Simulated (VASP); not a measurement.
# LaHg2 (P-3m1) in VASP: single point with PBEsol

Aim: the single point of LaHg2 with PBEsol.

Program: VASP 6.6.1. These are calculated values, not measurements. Logs are shortened: lines on timing, memory, paths and dates and some standing lists are left out, and cuts for length are marked.

## 1. The cell of the first run

Symmetry: P-3m1, No. 164, trigonal system. Conventional cell: a = 4.960 Å, b = 4.960 Å, c = 3.650 Å, α = 90.00°, β = 90.00°, γ = 120.00°. La (site symmetry -3m) has 12 Hg at 3.30 to 3.50 Å and 2 La at 3.65 Å within 4.3 Å. Hg (site symmetry 3m) has 5 Hg at 2.89 to 3.65 Å and 6 La at 3.30 to 3.50 Å within 3.8 Å.

## 2. Single point, PBEsol

INCAR

```
SYSTEM = LaHg2
ALGO = Normal
EDIFF = 1E-7
ENCUT = 520
GGA = PS
ISIF = 2
ISMEAR = 1
LASPH = .True.
LCHARG = .True.
LELF = .True.
LREAL = .False.
LVHAR = .True.
LWAVE = .False.
NBANDS = 24
NELM = 80
PREC = Accurate
SIGMA = 0.1
```

KPOINTS

```
k-points
0
Gamma
  8 8 9
  0 0 0
```

POSCAR

```
LaHg2
1.0
    4.9600000000      0.0000000000      0.0000000000
   -2.4800000000      4.2954860028      0.0000000000
    0.0000000000      0.0000000000      3.6500000000
La Hg
1 2
Direct
    0.0000000000      0.0000000000      0.0000000000
    0.3333330000      0.6666670000      0.4500000000
    0.6666670000      0.3333330000      0.5500000000
```

Potentials or basis: VASP PAW PBE potentials, release 64 (La, Hg).

Launch:

```sh
$ cat potpaw_PBE.64/La/POTCAR potpaw_PBE.64/Hg/POTCAR > POTCAR
$ mpirun -np 1 vasp_std > vasp.out
```

OUTCAR:

```text
SYSTEM = LaHg2
   EDIFF = 1E-7
   ENCUT = 520
   GGA = PS
   ISIF = 2
   ISMEAR = 1
   LASPH = .True.
   LREAL = .False.
   NELM = 80
   PREC = Accurate

 ion  position               nearest neighbor table
   1  0.000  0.000  0.000-   2 3.30   3 3.30   3 3.30   2 3.30   3 3.30   2 3.30   3 3.50   2 3.50
                             3 3.50   2 3.50   3 3.50   2 3.50
   2  0.333  0.667  0.450-   3 2.89   3 2.89   3 2.89   1 3.30   1 3.30   1 3.30   1 3.50   1 3.50
                             1 3.50
   3  0.667  0.333  0.550-   2 2.89   2 2.89   2 2.89   1 3.30   1 3.30   1 3.30   1 3.50   1 3.50
                             1 3.50

  LATTYP: Found a hexagonal cell.
 ALAT       =     4.9600000000
 C/A-ratio  =     0.7358870968

  Lattice vectors:

 A1 = (   4.9600000000,   0.0000000000,   0.0000000000)
 A2 = (  -2.4800000000,   4.2954860028,   0.0000000000)
 A3 = (   0.0000000000,   0.0000000000,   3.6500000000)

Analysis of symmetry for initial positions (statically):
=====================================================================
 Subroutine PRICEL returns:
 Original cell was already a primitive cell.

 Routine SETGRP: Setting up the symmetry group for a
 hexagonal supercell.

 Subroutine GETGRP returns: Found 12 space group operations
 (whereof 12 operations were pure point group operations)
 out of a pool of 24 trial point group operations.

The static configuration has the point symmetry D_3d.

Analysis of symmetry for dynamics (positions and initial velocities):
=====================================================================
 Subroutine PRICEL returns:
 Original cell was already a primitive cell.

 Routine SETGRP: Setting up the symmetry group for a
 hexagonal supercell.

 Subroutine GETGRP returns: Found 12 space group operations
 (whereof 12 operations were pure point group operations)
 out of a pool of 24 trial point group operations.

The dynamic configuration has the point symmetry D_3d.

 Subroutine INISYM returns: Found 12 space group operations
 (whereof 12 operations are pure point group operations),
 and found     1 'primitive' translations

----------------------------------------------------------------------------------------

                                     Primitive cell

  volume of cell :      77.7655

  direct lattice vectors                    reciprocal lattice vectors
     4.960000000  0.000000000  0.000000000     0.201612903  0.116401264  0.000000000
    -2.480000000  4.295486003  0.000000000     0.000000000  0.232802528  0.000000000
     0.000000000  0.000000000  3.650000000     0.000000000  0.000000000  0.273972603

  length of vectors
     4.960000000  4.960000000  3.650000000     0.232802528  0.232802528  0.273972603

  position of ions in fractional coordinates (direct lattice)
     0.000000000  0.000000000  0.000000000
     0.333333000  0.666667000  0.450000000
     0.666667000  0.333333000  0.550000000

  ion indices of the primitive-cell ions
   primitive index   ion index
                 1           1
                 2           2
                 3           3

----------------------------------------------------------------------------------------

 KPOINTS: k-points

Automatic generation of k-mesh.
 Grid dimensions read from file:
 generate k-points for:    8    8    9

 Generating k-lattice:

  Cartesian coordinates                     Fractional coordinates (reciprocal lattice)
     0.025201613  0.014550158  0.000000000     0.125000000  0.000000000  0.000000000
     0.000000000  0.029100316  0.000000000     0.000000000  0.125000000  0.000000000
     0.000000000  0.000000000  0.030441400     0.000000000  0.000000000  0.111111111

  Length of vectors
     0.029100316  0.029100316  0.030441400

  Shift w.r.t. Gamma in fractional coordinates (k-lattice)
     0.000000000  0.000000000  0.000000000

 Subroutine IBZKPT returns following result:
 ===========================================

 Found     70 irreducible k-points:

 Following reciprocal coordinates:
            Coordinates               Weight
  0.000000  0.000000  0.000000      1.000000
  0.125000  0.000000  0.000000      6.000000
  0.250000  0.000000  0.000000      6.000000
  0.375000  0.000000  0.000000      6.000000
  0.500000  0.000000  0.000000      3.000000
  0.125000  0.125000  0.000000      6.000000
[... 16 lines left out ...]
 -0.125000  0.500000  0.111111     12.000000
  0.250000  0.250000  0.111111     12.000000
 [... further k-points ...]
   k-points           NKPTS =     70   k-points in BZ     NKDIM =     70   number of bands    NBANDS=     24
   number of dos      NEDOS =    301   number of ions     NIONS =      3
   total plane-waves  NPLWV =  44800
   dimension x,y,z NGX =    40 NGY =   40 NGZ =   28
   dimension x,y,z NGXF=    80 NGYF=   80 NGZF=   56
   ions per type =               1   2
   NGX,Y,Z   is equivalent  to a cutoff of  13.41, 13.41, 12.75 a.u.
   NGXF,Y,Z  is equivalent  to a cutoff of  26.81, 26.81, 25.51 a.u.
 SYSTEM =  LaHg2
   PREC   = accura    normal or accurate (medium, high low for compatibility)
   ISTART =      0    job   : 0-new  1-cont  2-samecut
   ICHARG =      2    charge: 1-file 2-atom 10-const
   ISPIN  =      1    spin polarized calculation?
   LNONCOLLINEAR =      F non collinear calculations
   LSORBIT =      F    spin-orbit coupling
   LASPH  =      T    aspherical Exc in radial PAW
   ENCUT  =  520.0 eV  38.22 Ry    6.18 a.u.   9.22  9.22  6.79*2*pi/ulx,y,z
   NELM   =     80;   NELMIN=  2; NELMDL= -5     # of ELM steps
   EDIFF  = 0.1E-06   stopping-criterion for ELM
   LREAL  =      F    real-space projection
   EDIFFG = 0.1E-05   stopping-criterion for IOM
   NSW    =      0    number of steps for IOM
   IBRION =     -1    ionic relax: 0-MD 1-quasi-New 2-CG
   NFREE  =      0    steps in history (QN), initial steepest desc. (CG)
   ISIF   =      2    stress and relaxation
   ISYM   =      2    0-nonsym 1-usesym 2-fastsym
   POTIM  = 0.5000    time-step for ionic-motion
   TEBEG  =    0.0;   TEEND  =   0.0 temperature during run
   PSTRESS=    0.0 pullay stress
   NELECT =      35.0000    total number of electrons
   NUPDOWN=      -1.0000    fix difference up-down
   EMIN   =  10.00;   EMAX   =-10.00  energy-range for DOS
   EFERMI =   0.00;   METHOD = LEGACY
   ISMEAR =     1;   SIGMA  =   0.10  broadening in eV -4-tet -1-fermi 0-gaus
   EFERMI_NEDOS =   21; number of points for ismear=-14 and -15
   IALGO  =     38    algorithm
   IMIX   =      4    mixing-type and parameters
     AMIX     =   0.40;   BMIX     =  1.00
     AMIX_MAG =   1.60;   BMIX_MAG =  1.00
  volume/ion in A,a.u.               =      25.92       174.93
  Fermi-wavevector in a.u.,A,eV,Ry     =   1.254590  2.370832 21.415524  1.573997
  Thomas-Fermi vector in A             =   2.388388
   LORBIT       =      0    0 simple, 1 ext, 2 COOP (PROOUT), +10 PAW based schemes
   GGA     = PS    functional components
   LHFCALC =     F    Hartree Fock is set to
   AEXX    =    0.0000 exact exchange contribution
   IVDW    =     0    specifies the selected vdW correction
   LEPSILON=     F    determine dielectric tensor
   LRPA    =     F    only Hartree local field effects (RPA)
 non-spin polarized calculation
 Methfessel and Paxton  Order N= 1 SIGMA  =   0.10
  energy-cutoff  :      520.00
  volume of cell :       77.77
 maximum number of plane-waves:      2112
 NGX is ok and might be reduce to    40
   NGX = 19   NGY = 19   NGZ = 13

 number of electron      35.0000001 magnetization

 Free energy of the ion-electron system (eV)
  ---------------------------------------------------
  ext. energy  EPLUGINS =         0.00000000
  ---------------------------------------------------
  free energy    TOTEN  =        -8.17033409 eV

  energy without entropy =       -8.16854447  energy(sigma->0) =       -8.16973755

 E-fermi :   5.7791     XC(G=0): -10.8285

 val. band max:        5.7754327712   @ k =   0.2500   0.0000   0.1111
 cond. band min:       5.7877539540   @ k =  -0.1250   0.5000   0.3333
 fundamental gap:      0.0123211828
 Fermi energy:         5.7790958723

 k-point     1 :       0.0000    0.0000    0.0000
  band No.  band energies     occupation
      1     -27.2566      2.00000
      2     -10.9840      2.00000
      3     -10.9840      2.00000
      4     -10.5342      2.00000
      5      -2.7015      2.00000
      6      -1.9053      2.00000
[... 16 lines left out ...]
     23       7.6686     -0.00000
     24       7.7048     -0.00000

 k-point     2 :       0.1250    0.0000    0.0000
  band No.  band energies     occupation
      1     -27.2558      2.00000
      2     -11.0050      2.00000
      3     -10.9857      2.00000
      4     -10.5347      2.00000
      5      -2.5673      2.00000
      6      -1.9811      2.00000
[... 16 lines left out ...]
     23       7.6709     -0.00000
     24       7.6912     -0.00000

 k-point     3 :       0.2500    0.0000    0.0000
  band No.  band energies     occupation
      1     -27.2540      2.00000
      2     -11.0536      2.00000
      3     -10.9897      2.00000
      4     -10.5358      2.00000
      5      -2.3305      2.00000
      6      -2.1632      2.00000
[... 16 lines left out ...]
     23       7.6700     -0.00000
     24       7.6931     -0.00000

 k-point     4 :       0.3750    0.0000    0.0000
  band No.  band energies     occupation
      1     -27.2521      2.00000
      2     -11.0994      2.00000
      3     -10.9938      2.00000
      4     -10.5369      2.00000
      5      -2.3967      2.00000
      6      -2.1974      2.00000
[... 16 lines left out ...]
     23       7.6952     -0.00000
     24       7.7121     -0.00000

 k-point     5 :       0.5000    0.0000    0.0000
  band No.  band energies     occupation
      1     -27.2513      2.00000
      2     -11.1177      2.00000
      3     -10.9955      2.00000
      4     -10.5373      2.00000
      5      -2.4704      2.00000
      6      -2.2268      2.00000
[... 16 lines left out ...]
     23       7.6464     -0.00000
     24       7.6940     -0.00000

 k-point     6 :       0.1250    0.1250    0.0000
  band No.  band energies     occupation
      1     -27.2545      2.00000
      2     -11.0371      2.00000
      3     -10.9910      2.00000
      4     -10.5354      2.00000
      5      -2.3827      2.00000
      6      -2.1377      2.00000
[... 16 lines left out ...]
     23       7.6669     -0.00000
     24       7.6797     -0.00000
[... 379 lines left out ...]
 k-point    21 :      -0.1250    0.3750    0.1111
  band No.  band energies     occupation
      1     -27.2423      2.00000
      2     -11.0585      2.00000
      3     -10.9868      2.00000
      4     -10.6616      2.00000
      5      -2.3564      2.00000
      6      -2.2176      2.00000
[... 16 lines left out ...]
     23       7.6368     -0.00000
     24       7.6877     -0.00000

 k-point    22 :       0.3750    0.1250    0.1111
  band No.  band energies     occupation
      1     -27.2410      2.00000
      2     -11.0848      2.00000
      3     -10.9942      2.00000
      4     -10.6607      2.00000
      5      -2.4482      2.00000
      6      -2.2168      2.00000
[... 16 lines left out ...]
     23       7.6380     -0.00000
     24       7.6569     -0.00000

 k-point    23 :      -0.1250    0.5000    0.1111
  band No.  band energies     occupation
      1     -27.2410      2.00000
      2     -11.0844      2.00000
      3     -10.9943      2.00000
      4     -10.6605      2.00000
      5      -2.4564      2.00000
      6      -2.2303      2.00000
[... 16 lines left out ...]
     23       7.6301     -0.00000
     24       7.6937     -0.00000

 k-point    24 :       0.2500    0.2500    0.1111
  band No.  band energies     occupation
      1     -27.2410      2.00000
      2     -11.0685      2.00000
      3     -11.0102      2.00000
      4     -10.6606      2.00000
      5      -2.4567      2.00000
      6      -2.1857      2.00000
[... 16 lines left out ...]
     23       7.6147     -0.00000
     24       7.7002     -0.00000

 [... further k-points ...]
[... 5 lines left out ...]
  --------------------------------------------------------------------------------------
  -------------------------------------------------------------------------------------
  Total        0.0604274      0.0604274     -0.9098922      0.0000000      0.0000000      0.0000000
  in kB        1.2449671      1.2449671    -18.7462187      0.0000000      0.0000000      0.0000000
  external PRESSURE =      -5.4187615 kB  Pullay stress =       0.0000000 kB

 VOLUME and BASIS-vectors are now :
 -----------------------------------------------------------------------------
  energy-cutoff  :      520.00
  volume of cell :       77.77
      direct lattice vectors                 reciprocal lattice vectors
     4.960000000  0.000000000  0.000000000     0.201612903  0.116401264  0.000000000
    -2.480000000  4.295486003  0.000000000     0.000000000  0.232802528  0.000000000
     0.000000000  0.000000000  3.650000000     0.000000000  0.000000000  0.273972603

 POSITION                                       TOTAL-FORCE (eV/Angst)
 -----------------------------------------------------------------------------------
      0.00000      0.00000      0.00000         0.000000      0.000000      0.000000
     -0.00000      2.86366      1.64250        -0.000000     -0.000000      0.246179
      2.48000      1.43183      2.00750        -0.000000      0.000000     -0.246179
 -----------------------------------------------------------------------------------
    total drift:                               -0.000000      0.000000      0.000000

  FREE ENERGIE OF THE ION-ELECTRON SYSTEM (eV)
  ---------------------------------------------------
  free  energy   TOTEN  =        -8.1703340909 eV

  energy  without entropy=       -8.1685444686  energy(sigma->0) =       -8.16973755
```

Wall time 3.8 min (1 thread of Oxide Virtual Turin-like, shared host); peak memory 0.27 GiB.

What came out:

```yaml
Free_energy: -8.1703 eV
Pressure: -0.5 GPa
Largest_force: 0.246 eV/Å
```

Forces in eV/Å, atoms in the order of the input:
```
La   0.000  0.000  0.000
Hg   0.000  0.000  0.246
Hg   0.000  0.000 -0.246
```

Stress tensor (GPa, compression positive):
```
 0.12  0.00  0.00
 0.00  0.12  0.00
 0.00  0.00 -1.87
```

Caveat: the PAW data sets were made with another functional, which shifts forces and pressure a little; spin-orbit coupling is left out, which moves the levels of the heavy elements.
